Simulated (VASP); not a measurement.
# EuMg2Sb2 (P-3m1) in VASP: single point with PBEsol

Aim: the single point of EuMg2Sb2 with PBEsol.

Everything below comes from runs of VASP 6.6.1. Logs are shortened: lines on timing, memory, paths and dates and some standing lists are left out, and cuts for length are marked.

## (1) The cell of the first run

It takes space group P-3m1 (No. 164, trigonal). Conventional cell: a = 4.695 Å, b = 4.695 Å, c = 7.724 Å, α = 90.00°, β = 90.00°, γ = 120.00°. Eu (site symmetry -3m) has 6 Sb at 3.34 Å and 6 Mg at 3.93 Å within 4.4 Å. Mg (site symmetry 3m) has 4 Sb at 2.86 to 2.92 Å and 3 Mg at 3.38 Å and 3 Eu at 3.93 Å within 4.0 Å. Within 3.8 Å of Sb (site symmetry 3m) lie 4 Mg at 2.86 to 2.92 Å and 3 Eu at 3.34 Å.

## (2) Single point, PBEsol, collinear spin, ferromagnetic start

File INCAR:

```
SYSTEM = EuMg2Sb2
  PREC = Accurate
  ENCUT = 520
  EDIFF = 1E-6
  ISMEAR = -1
  SIGMA = 0.1
  LREAL = .False.
  LASPH = .True.
  NELM = 150
  ALGO = Normal
  ISIF = 2
  LWAVE = .False.
  LCHARG = .False.
  ISPIN = 2
  MAGMOM = 4.9 0 0 0 0
  LORBIT = 11
  LMAXMIX = 6
  GGA = PS
  NBANDS = 28
```

File KPOINTS:

```
Automatic mesh
0
Gamma
  7 7 4
  0 0 0
```

File POSCAR:

```
EuMg2Sb2
1.0
    4.6950000000      0.0000000000      0.0000000000
   -2.3475000000      4.0659890000      0.0000000000
    0.0000000000      0.0000000000      7.7240000000
Eu Mg Sb
1 2 2
Direct
    0.0000000000      0.0000000000      0.0000000000
    0.3333333333      0.6666666667      0.6308000000
    0.6666666667      0.3333333333      0.3692000000
    0.6666666667      0.3333333333      0.7471000000
    0.3333333333      0.6666666667      0.2529000000
```

Potentials or basis: VASP PAW PBE potentials, release 64 (Eu, Mg, Sb).

The run is started by

```console
$ cat potpaw_PBE.64/Eu/POTCAR potpaw_PBE.64/Mg/POTCAR potpaw_PBE.64/Sb/POTCAR > POTCAR
$ mpirun -np 1 vasp_std > vasp.out
```

OUTCAR:

```text
SYSTEM = EuMg2Sb2
   PREC = Accurate
   ENCUT = 520
   EDIFF = 1E-6
   ISMEAR = -1
   LREAL = .False.
   LASPH = .True.
   NELM = 150
   ISIF = 2
   ISPIN = 2
   LORBIT = 11
   GGA = PS

 ion  position               nearest neighbor table
   1  0.000  0.000  0.000-   5 3.34   4 3.34   5 3.34   4 3.34   4 3.34   5 3.34
   2  0.333  0.667  0.631-   4 2.86   4 2.86   4 2.86   5 2.92   3 3.38   3 3.38   3 3.38
   3  0.667  0.333  0.369-   5 2.86   5 2.86   5 2.86   4 2.92   2 3.38   2 3.38   2 3.38
   4  0.667  0.333  0.747-   2 2.86   2 2.86   2 2.86   3 2.92   1 3.34   1 3.34   1 3.34
   5  0.333  0.667  0.253-   3 2.86   3 2.86   3 2.86   2 2.92   1 3.34   1 3.34   1 3.34

  LATTYP: Found a hexagonal cell.
 ALAT       =     4.6950000000
 C/A-ratio  =     1.6451544196

  Lattice vectors:

 A1 = (   4.6950000000,   0.0000000000,   0.0000000000)
 A2 = (  -2.3475000000,   4.0659890000,   0.0000000000)
 A3 = (   0.0000000000,   0.0000000000,   7.7240000000)

Analysis of symmetry for initial positions (statically):
=====================================================================
 Subroutine PRICEL returns:
 Original cell was already a primitive cell.

 Routine SETGRP: Setting up the symmetry group for a
 hexagonal supercell.

 Subroutine GETGRP returns: Found 12 space group operations
 (whereof 12 operations were pure point group operations)
 out of a pool of 24 trial point group operations.

The static configuration has the point symmetry D_3d.

Analysis of symmetry for dynamics (positions and initial velocities):
=====================================================================
 Subroutine PRICEL returns:
 Original cell was already a primitive cell.

 Routine SETGRP: Setting up the symmetry group for a
 hexagonal supercell.

 Subroutine GETGRP returns: Found 12 space group operations
 (whereof 12 operations were pure point group operations)
 out of a pool of 24 trial point group operations.

The dynamic configuration has the point symmetry D_3d.

Analysis of structural, dynamic, and magnetic symmetry:
=====================================================================
 Subroutine PRICEL returns:
 Original cell was already a primitive cell.
[... 140 lines left out ...]
   LHFCALC =     F    Hartree Fock is set to
   AEXX    =    0.0000 exact exchange contribution
   IVDW    =     0    specifies the selected vdW correction
   LEPSILON=     F    determine dielectric tensor
   LRPA    =     F    only Hartree local field effects (RPA)
 spin polarized calculation
  energy-cutoff  :      520.00
  volume of cell :      147.45
 maximum number of plane-waves:      4006
 NGX is ok and might be reduce to    36
   NGX = 17   NGY = 17   NGZ = 29

 number of electron      31.0000005 magnetization       6.9696716

 Free energy of the ion-electron system (eV)
  ---------------------------------------------------
  ext. energy  EPLUGINS =         0.00000000
  ---------------------------------------------------
  free energy    TOTEN  =       -27.97058852 eV

  energy without entropy =      -27.90415634  energy(sigma->0) =      -27.93737243

 E-fermi :   4.3734     XC(G=0):  -9.0027

 val. band max:        4.3144243026   @ k =   0.0000   0.4286   0.2500
 cond. band min:       4.4372111957   @ k =   0.4286  -0.0000   0.5000
 fundamental gap:      0.1227868931
 Fermi energy:         4.3734374249

 spin component 1

 k-point     1 :       0.0000    0.0000    0.0000
  band No.  band energies     occupation
      1     -37.3347      1.00000
      2     -16.1592      1.00000
      3     -16.1045      1.00000
      4     -16.1045      1.00000
      5      -5.9829      1.00000
      6      -4.9853      1.00000
[... 709 lines left out ...]
     26       7.5544      0.00000
     27       8.8238      0.00000

 [... further k-points ...]

 spin component 2

 k-point     1 :       0.0000    0.0000    0.0000
  band No.  band energies     occupation
      1     -34.2624      1.00000
      2     -13.9322      1.00000
      3     -13.8548      1.00000
      4     -13.8548      1.00000
      5      -5.9665      1.00000
      6      -4.9562      1.00000
[... 709 lines left out ...]
     26       8.7208      0.00000
     27       9.5994      0.00000

 [... further k-points ...]

 [bands above 27 left out]

------------------------ aborting loop because EDIFF is reached ----------------------------------------

  FORCE on cell =-STRESS in cart. coord.  units (eV):
  Direction    XX          YY          ZZ          XY          YZ          ZX
  --------------------------------------------------------------------------------------
  -------------------------------------------------------------------------------------
  Total       -1.0636264     -1.0636263     -1.7370717      0.0000000      0.0000000      0.0000000
  in kB      -11.5572800    -11.5572784    -18.8748829      0.0000000      0.0000000      0.0000000
  external PRESSURE =     -13.9964804 kB  Pullay stress =       0.0000000 kB

 VOLUME and BASIS-vectors are now :
 -----------------------------------------------------------------------------
  energy-cutoff  :      520.00
  volume of cell :      147.45
      direct lattice vectors                 reciprocal lattice vectors
     4.695000000  0.000000000  0.000000000     0.212992545  0.122971312  0.000000000
    -2.347500000  4.065989000  0.000000000     0.000000000  0.245942623  0.000000000
     0.000000000  0.000000000  7.724000000     0.000000000  0.000000000  0.129466598

 POSITION                                       TOTAL-FORCE (eV/Angst)
 -----------------------------------------------------------------------------------
      0.00000      0.00000      0.00000         0.000000      0.000000      0.000000
     -0.00000      2.71066      4.87230        -0.000000      0.000000      0.028285
      2.34750      1.35533      2.85170         0.000000     -0.000000     -0.028285
      2.34750      1.35533      5.77060         0.000000      0.000000      0.215664
     -0.00000      2.71066      1.95340        -0.000000      0.000000     -0.215664
 -----------------------------------------------------------------------------------
    total drift:                                0.000000     -0.000000     -0.000000

  FREE ENERGIE OF THE ION-ELECTRON SYSTEM (eV)
  ---------------------------------------------------
  free  energy   TOTEN  =       -27.9705885170 eV

  energy  without entropy=      -27.9041563357  energy(sigma->0) =      -27.93737243

 total charge

# of ion       s       p       d       f       tot
--------------------------------------------------
    1        2.028   5.715   0.289   6.666  14.698
    2        0.177   0.132   0.021   0.000   0.330
    3        0.177   0.132   0.021   0.000   0.330
    4        1.112   1.427   0.011   0.000   2.550
    5        1.112   1.427   0.011   0.000   2.550
--------------------------------------------------
tot          4.606   8.832   0.353   6.666  20.457

 magnetization (x)

# of ion       s       p       d       f       tot
--------------------------------------------------
    1       -0.010  -0.101   0.073   6.646   6.608
    2       -0.000  -0.001   0.000   0.000  -0.001
    3       -0.000  -0.001   0.000   0.000  -0.001
    4       -0.004  -0.023   0.003   0.000  -0.024
    5       -0.004  -0.023   0.003   0.000  -0.024
--------------------------------------------------
tot         -0.018  -0.148   0.079   6.646   6.558
```

stdout:

```text
POSCAR found type information on POSCAR EuMgSb
 POSCAR found :  3 types and       5 ions
 scaLAPACK will be used
 -----------------------------------------------------------------------------
|                                                                             |
|                                                                             |
|     You enforced a specific xc type in the INCAR file but a different       |
|     I HOPE YOU KNOW WHAT YOU ARE DOING!                                     |
|                                                                             |
 -----------------------------------------------------------------------------

 LDA part: xc-table for (Slater+PW92), standard interpolation
 POSCAR, INCAR and KPOINTS ok, starting setup
 FFT: planning ... GRIDC
 FFT: planning ... GRID_SOFT
 FFT: planning ... GRID
 WAVECAR not read
 entering main loop
```

Run time: 13 min. Hardware: 1 thread of Intel Xeon 8259CL, shared host; peak memory 0.47 GiB.

Results:

| Quantity | Value |
| --- | --- |
| Free energy | -27.9706 eV |
| Pressure | -1.4 GPa |
| Largest force | 0.216 eV/Å |
| Band gap on the k mesh | zero (filled and empty bands overlap) |
| Net moment | 6.97 μB per cell |
| Site moments | Eu +6.61; Mg -0.00; Sb -0.02 μB |
| Valence electrons inside the program's atomic spheres | Eu 14.70; Mg 0.33; Sb 2.55 |

Forces in eV/Å, atoms in the order of the input:
```
Eu   0.000  0.000  0.000
Mg   0.000  0.000  0.028
Mg   0.000  0.000 -0.028
Sb   0.000  0.000  0.216
Sb   0.000  0.000 -0.216
```

Levels at points of the mesh, in eV from the Fermi level:
Spin up:
| k point | band 17 | band 18 | band 19 | band 20 | band 21 | band 22 |
| --- | --- | --- | --- | --- | --- | --- |
| (0.00, 0.00, 0.00) | -0.15 | -0.11 | -0.11 | 0.74 | 0.87 | 1.09 |
| (0.00, 0.00, 0.50) | -0.41 | -0.27 | -0.27 | 0.59 | 1.21 | 1.21 |
Spin down:
| k point | band 10 | band 11 | band 12 | band 13 | band 14 | band 15 |
| --- | --- | --- | --- | --- | --- | --- |
| (0.00, 0.00, 0.00) | -0.88 | -0.88 | -0.79 | 0.73 | 0.94 | 1.57 |
| (0.00, 0.00, 0.50) | -1.61 | -1.38 | -1.38 | 0.82 | 1.52 | 1.72 |

Caveat: the PAW data sets were made with another functional, which shifts forces and pressure a little; spin-orbit coupling is left out, which moves the levels of the heavy elements; a cell with one magnetic atom can't hold antiferromagnetic order, which such compounds often take; semilocal functionals describe open f shells poorly, which spoils levels, moments and volumes.
